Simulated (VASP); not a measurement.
# Cu3Pt (Pm-3m) in VASP: notebook

Runs on Cu3Pt. Level: PBEsol. Tasks: electric field gradients, vibrations by perturbation theory.

All numbers are computed with VASP 6.6.1; they aren't measurements. Logs are shortened: lines on timing, memory, paths and dates and some standing lists are left out, and cuts for length are marked.

## Step 1: The cell of the first run

Symmetry: Pm-3m, No. 221, cubic system. The conventional cell has a = 3.667 Å, b = 3.667 Å, c = 3.667 Å, α = 90.00°, β = 90.00°, γ = 90.00°. Cu (site symmetry 4/mmm) has 8 Cu at 2.59 Å and 4 Pt at 2.59 Å within 3.4 Å. Within 3.4 Å of Pt (site symmetry m-3m) lie 12 Cu at 2.59 Å.

## Step 2: Electric field gradients, PBEsol

INCAR

```
SYSTEM = Cu3Pt
PREC = Accurate ; ENCUT = 520
EDIFF = 1E-8 ; ISMEAR = -1
SIGMA = 0.15 ; LREAL = .False.
LASPH = .True. ; NELM = 100
ALGO = Normal ; ISIF = 2
LWAVE = .False. ; LCHARG = .False.
GGA = PS ; LEFG = .True.
NBANDS = 30
```

KPOINTS

```
regular mesh
0
Gamma
  12 12 12
  0 0 0
```

POSCAR

```
Cu3Pt
1.0
    3.6673248735      0.0000000000      0.0000000000
    0.0000000000      3.6673248735      0.0000000000
    0.0000000000      0.0000000000      3.6673248735
Cu Pt
3 1
Direct
    0.0000000000      0.5000000000      0.5000000000
    0.5000000000      0.0000000000      0.5000000000
    0.5000000000      0.5000000000      0.0000000000
    0.0000000000      0.0000000000      0.0000000000
```

Potentials or basis: VASP PAW PBE potentials, release 64 (Cu, Pt).

Started as:

```sh
cat potpaw_PBE.64/Cu/POTCAR potpaw_PBE.64/Pt/POTCAR > POTCAR
mpirun -np 1 vasp_std > vasp.out
```

OUTCAR:

```text
SYSTEM = Cu3Pt
   PREC = Accurate
   ENCUT = 520
   EDIFF = 1E-8
   ISMEAR = -1
   LREAL = .False.
   LASPH = .True.
   NELM = 100
   ISIF = 2
   GGA = PS

 ion  position               nearest neighbor table
   1  0.000  0.500  0.500-   2 2.59   3 2.59   4 2.59   3 2.59   4 2.59   2 2.59   4 2.59   4 2.59
                             2 2.59   3 2.59   3 2.59   2 2.59
   2  0.500  0.000  0.500-   1 2.59   3 2.59   4 2.59   3 2.59   4 2.59   1 2.59   3 2.59   3 2.59
                             1 2.59   4 2.59   4 2.59   1 2.59
   3  0.500  0.500  0.000-   1 2.59   2 2.59   4 2.59   1 2.59   2 2.59   2 2.59   4 2.59   2 2.59
                             1 2.59   4 2.59   1 2.59   4 2.59
   4  0.000  0.000  0.000-   1 2.59   2 2.59   3 2.59   1 2.59   2 2.59   1 2.59   3 2.59   1 2.59
                             2 2.59   3 2.59   2 2.59   3 2.59

  LATTYP: Found a simple cubic cell.
 ALAT       =     3.6673248735

  Lattice vectors:

 A1 = (   3.6673248735,   0.0000000000,   0.0000000000)
 A2 = (   0.0000000000,   3.6673248735,   0.0000000000)
 A3 = (   0.0000000000,   0.0000000000,   3.6673248735)

Analysis of symmetry for initial positions (statically):
=====================================================================
 Subroutine PRICEL returns:
 Original cell was already a primitive cell.

 Routine SETGRP: Setting up the symmetry group for a
 simple cubic supercell.

 Subroutine GETGRP returns: Found 48 space group operations
[... 9 lines left out ...]

 Routine SETGRP: Setting up the symmetry group for a
 simple cubic supercell.

 Subroutine GETGRP returns: Found 48 space group operations
[... 11 lines left out ...]
                                     Primitive cell

  volume of cell :      49.3228

  direct lattice vectors                    reciprocal lattice vectors
     3.667324874  0.000000000  0.000000000     0.272678324  0.000000000  0.000000000
     0.000000000  3.667324874  0.000000000     0.000000000  0.272678324  0.000000000
     0.000000000  0.000000000  3.667324874     0.000000000  0.000000000  0.272678324

  length of vectors
     3.667324874  3.667324874  3.667324874     0.272678324  0.272678324  0.272678324

  position of ions in fractional coordinates (direct lattice)
     0.000000000  0.500000000  0.500000000
[... 124 lines left out ...]
  ext. energy  EPLUGINS =         0.00000000
  ---------------------------------------------------
  free energy    TOTEN  =       -20.48376115 eV

  energy without entropy =      -20.35784987  energy(sigma->0) =      -20.42080551

 E-fermi :   8.5194     XC(G=0): -13.2507

 val. band max:        8.4474894341   @ k =   0.4167   0.3333   0.0833
 cond. band min:       8.5378072984   @ k =   0.4167   0.3333   0.1667
 fundamental gap:      0.0903178643
 Fermi energy:         8.5193540256

 k-point     1 :       0.0000    0.0000    0.0000
  band No.  band energies     occupation
      1      -1.0217      2.00000
      2       2.8107      2.00000
      3       2.8107      2.00000
      4       3.7131      2.00000
      5       3.7131      2.00000
      6       3.7131      2.00000
[... 781 lines left out ...]
     29      20.9258      0.00000
     30      21.2501      0.00000

 [... further k-points ...]

------------------------ aborting loop because EDIFF is reached ----------------------------------------

  FORCE on cell =-STRESS in cart. coord.  units (eV):
  Direction    XX          YY          ZZ          XY          YZ          ZX
  --------------------------------------------------------------------------------------
  -------------------------------------------------------------------------------------
  Total        0.1314714      0.1314714      0.1314714      0.0000000     -0.0000000     -0.0000000
  in kB        4.2706475      4.2706475      4.2706475      0.0000000     -0.0000000     -0.0000000
  external PRESSURE =       4.2706475 kB  Pullay stress =       0.0000000 kB

 VOLUME and BASIS-vectors are now :
 -----------------------------------------------------------------------------
  energy-cutoff  :      520.00
  volume of cell :       49.32
      direct lattice vectors                 reciprocal lattice vectors
     3.667324874  0.000000000  0.000000000     0.272678324  0.000000000  0.000000000
     0.000000000  3.667324874  0.000000000     0.000000000  0.272678324  0.000000000
     0.000000000  0.000000000  3.667324874     0.000000000  0.000000000  0.272678324

 POSITION                                       TOTAL-FORCE (eV/Angst)
 -----------------------------------------------------------------------------------
      0.00000      1.83366      1.83366         0.000000      0.000000      0.000000
      1.83366      0.00000      1.83366         0.000000      0.000000      0.000000
      1.83366      1.83366      0.00000         0.000000      0.000000      0.000000
      0.00000      0.00000      0.00000         0.000000      0.000000      0.000000
 -----------------------------------------------------------------------------------
    total drift:                                0.000000      0.000000      0.000000

  FREE ENERGIE OF THE ION-ELECTRON SYSTEM (eV)
  ---------------------------------------------------
  free  energy   TOTEN  =       -20.4837611535 eV

  energy  without entropy=      -20.3578498691  energy(sigma->0) =      -20.42080551

 Electric field gradients (V/A^2)
---------------------------------------------------------------------
 ion       V_xx      V_yy      V_zz      V_xy      V_xz      V_yz
---------------------------------------------------------------------
   1      27.136   -13.568   -13.568    -0.000    -0.000     0.000
   2     -13.568    27.136   -13.568     0.000     0.000    -0.000
   3     -13.568   -13.568    27.136     0.000    -0.000     0.000
   4       0.000     0.000     0.000     0.000     0.000    -0.000
---------------------------------------------------------------------

 Electric field gradients after diagonalization (V/A^2)
 (convention: |V_zz| > |V_xx| > |V_yy|)
----------------------------------------------------------------------
 ion       V_xx      V_yy      V_zz     asymmetry (V_yy - V_xx)/ V_zz
----------------------------------------------------------------------
   1     -13.568   -13.568    27.136       0.000
   2     -13.568   -13.568    27.136       0.000
   3     -13.568   -13.568    27.136       0.000
   4       0.000     0.000     0.000      -0.383
----------------------------------------------------------------------

           NMR quadrupolar parameters

 Cq : quadrupolar parameter    Cq=e*Q*V_zz/h
 eta: asymmetry parameters     (V_yy - V_xx)/ V_zz
 Q  : nuclear electric quadrupole moment in mb (millibarn)
----------------------------------------------------------------------
 ion       Cq(MHz)       eta       Q (mb)
----------------------------------------------------------------------
   1       0.066       0.000       1.000
   2       0.066       0.000       1.000
   3       0.066       0.000       1.000
   4       0.000      -0.383       1.000
----------------------------------------------------------------------
```

Wall time 1.8 min (1 thread of Intel Xeon Platinum 8259CL at 2.50GHz (Skylake/Cascade Lake), shared host); peak memory 0.23 GiB.

Results:

```yaml
Free_energy: -20.4838 eV
Pressure: 0.4 GPa
Band_gap_on_the_k_mesh: zero (an odd number of electrons rules out a gap without spin polarisation)
Largest_electric_field_gradient_by_atom: Cu +27.1; Pt +0.0 V/Å²
```

Electric field gradients, principal values (V/Å²):
| atom | least | middle | greatest (by size) |
| --- | --- | --- | --- |
| 1 Cu | -13.568 | -13.568 | 27.136 |
| 2 Cu | -13.568 | -13.568 | 27.136 |
| 3 Cu | -13.568 | -13.568 | 27.136 |
| 4 Pt | 0.000 | 0.000 | 0.000 |

Caveat: without QUAD_EFG the Cq values of the log hold for a quadrupole moment of 1 mb, not for the nuclei; the PAW data sets were made with another functional, which shifts forces and pressure a little; spin-orbit coupling is left out, which moves the levels of the heavy elements.

## Step 3: Vibrations by perturbation theory, PBEsol

INCAR

```
ALGO = Normal ; EDIFF = 1E-8
ENCUT = 520 ; GGA = PS
IBRION = 8 ; ISIF = 2
ISMEAR = -1 ; LASPH = True
LCHARG = False ; LREAL = False
LWAVE = False ; NBANDS = 30
NELM = 100 ; NSW = 1
PREC = Accurate ; SIGMA = 0.15
```

KPOINTS

```
k-points
0
Gamma
  12 12 12
```

POSCAR is that of step 2.

Potentials or basis: VASP PAW PBE potentials, release 64 (Cu, Pt).

Started as:

```sh
cat potpaw_PBE.64/Cu/POTCAR potpaw_PBE.64/Pt/POTCAR > POTCAR
mpirun -np 1 vasp_std > vasp.out
```

OUTCAR:

```text
EDIFF = 1E-8
   ENCUT = 520
   GGA = PS
   IBRION = 8
   ISIF = 2
   ISMEAR = -1
   LASPH = True
   LREAL = False
   NELM = 100
   NSW = 1
   PREC = Accurate

 ion  position               nearest neighbor table
   1  0.000  0.500  0.500-   2 2.59   3 2.59   4 2.59   3 2.59   4 2.59   2 2.59   4 2.59   4 2.59
                             2 2.59   3 2.59   3 2.59   2 2.59
   2  0.500  0.000  0.500-   1 2.59   3 2.59   4 2.59   3 2.59   4 2.59   1 2.59   3 2.59   3 2.59
                             1 2.59   4 2.59   4 2.59   1 2.59
   3  0.500  0.500  0.000-   1 2.59   2 2.59   4 2.59   1 2.59   2 2.59   2 2.59   4 2.59   2 2.59
                             1 2.59   4 2.59   1 2.59   4 2.59
   4  0.000  0.000  0.000-   1 2.59   2 2.59   3 2.59   1 2.59   2 2.59   1 2.59   3 2.59   1 2.59
                             2 2.59   3 2.59   2 2.59   3 2.59

  LATTYP: Found a simple cubic cell.
[... 1055 lines left out ...]
  2X     2.790325    0.000000    0.000000   -8.622120    0.000000    0.000000   -0.383288    0.000000    0.000000    6.215082    0.000000    0.000000
  2Y    -0.000000    2.789811    0.000000   -0.000000   -5.441645    0.000000    0.000000    2.789811   -0.000000    0.000000   -0.137977    0.000000
  2Z     0.000000    0.000000   -0.383288    0.000000    0.000000   -8.622120    0.000000    0.000000    2.790325    0.000000    0.000000    6.215082
  3X     2.790325    0.000000    0.000000   -0.383288    0.000000    0.000000   -8.622120    0.000000    0.000000    6.215082    0.000000    0.000000
  3Y     0.000000   -0.383288    0.000000    0.000000    2.790325    0.000000    0.000000   -8.622120    0.000000    0.000000    6.215082    0.000000
  3Z    -0.000000    0.000000    2.789811    0.000000   -0.000000    2.789811    0.000000    0.000000   -5.441645    0.000000    0.000000   -0.137977
  4X    -0.162921   -0.000000   -0.000000    6.191045   -0.000000    0.000000    6.191045    0.000000   -0.000000  -12.219169   -0.000000   -0.000000
  4Y    -0.000000    6.191045    0.000000   -0.000000   -0.162921   -0.000000    0.000000    6.191045   -0.000000   -0.000000  -12.219169   -0.000000
  4Z    -0.000000    0.000000    6.191045   -0.000000    0.000000    6.191045   -0.000000    0.000000   -0.162921   -0.000000   -0.000000  -12.219169

 Eigenvectors and eigenvalues of the dynamical matrix
 ----------------------------------------------------

   1 f  =    7.225856 THz    45.401392 2PiTHz  241.028611 cm-1    29.883726 meV
             X         Y         Z           dx          dy          dz
      0.000000  1.833662  1.833662    -0.393151   -0.091797    0.000000
      1.833662  0.000000  1.833662     0.566607    0.063695   -0.000000
      1.833662  1.833662  0.000000     0.566607   -0.091797   -0.000000
      0.000000  0.000000  0.000000    -0.421627    0.068308   -0.000000
[... 71 lines left out ...]
  12 f/i=    0.009319 THz     0.058555 2PiTHz    0.310857 cm-1     0.038541 meV
             X         Y         Z           dx          dy          dz
      0.000000  1.833662  1.833662     0.372245    0.156160   -0.027964
      1.833662  0.000000  1.833662     0.373097    0.155803   -0.027964
      1.833662  1.833662  0.000000     0.373097    0.156160   -0.027900
      0.000000  0.000000  0.000000     0.655677    0.274434   -0.049144

--------------------------------------------------------------------------------------------------------

 ELASTIC MODULI CONTR FROM IONIC RELAXATION (kBar)
 Direction    XX          YY          ZZ          XY          YZ          ZX
 --------------------------------------------------------------------------------
 XX           0.0000      0.0000      0.0000      0.0000      0.0000      0.0000
 YY           0.0000      0.0000      0.0000      0.0000      0.0000      0.0000
 ZZ           0.0000      0.0000      0.0000      0.0000      0.0000      0.0000
 XY           0.0000      0.0000      0.0000      0.0000      0.0000      0.0000
 YZ           0.0000      0.0000      0.0000      0.0000      0.0000      0.0000
 ZX           0.0000      0.0000      0.0000      0.0000      0.0000      0.0000
 --------------------------------------------------------------------------------
```

Run time: 26 min. Hardware: 1 thread of Intel Xeon Platinum 8259CL at 2.50GHz (Skylake/Cascade Lake), shared host; peak memory 0.97 GiB.

What came out:

- Highest phonon frequency at Γ: 241 cm⁻¹

Phonon frequencies in cm⁻¹ (negative: imaginary):
```
              q point                                frequencies
(0.000, 0.000, 0.000)  0 0 0 144 144 144 188 188 188 241 241 241
```

Caveat: the PAW data sets were made with another functional, which shifts forces and pressure a little; spin-orbit coupling is left out, which moves the levels of the heavy elements.
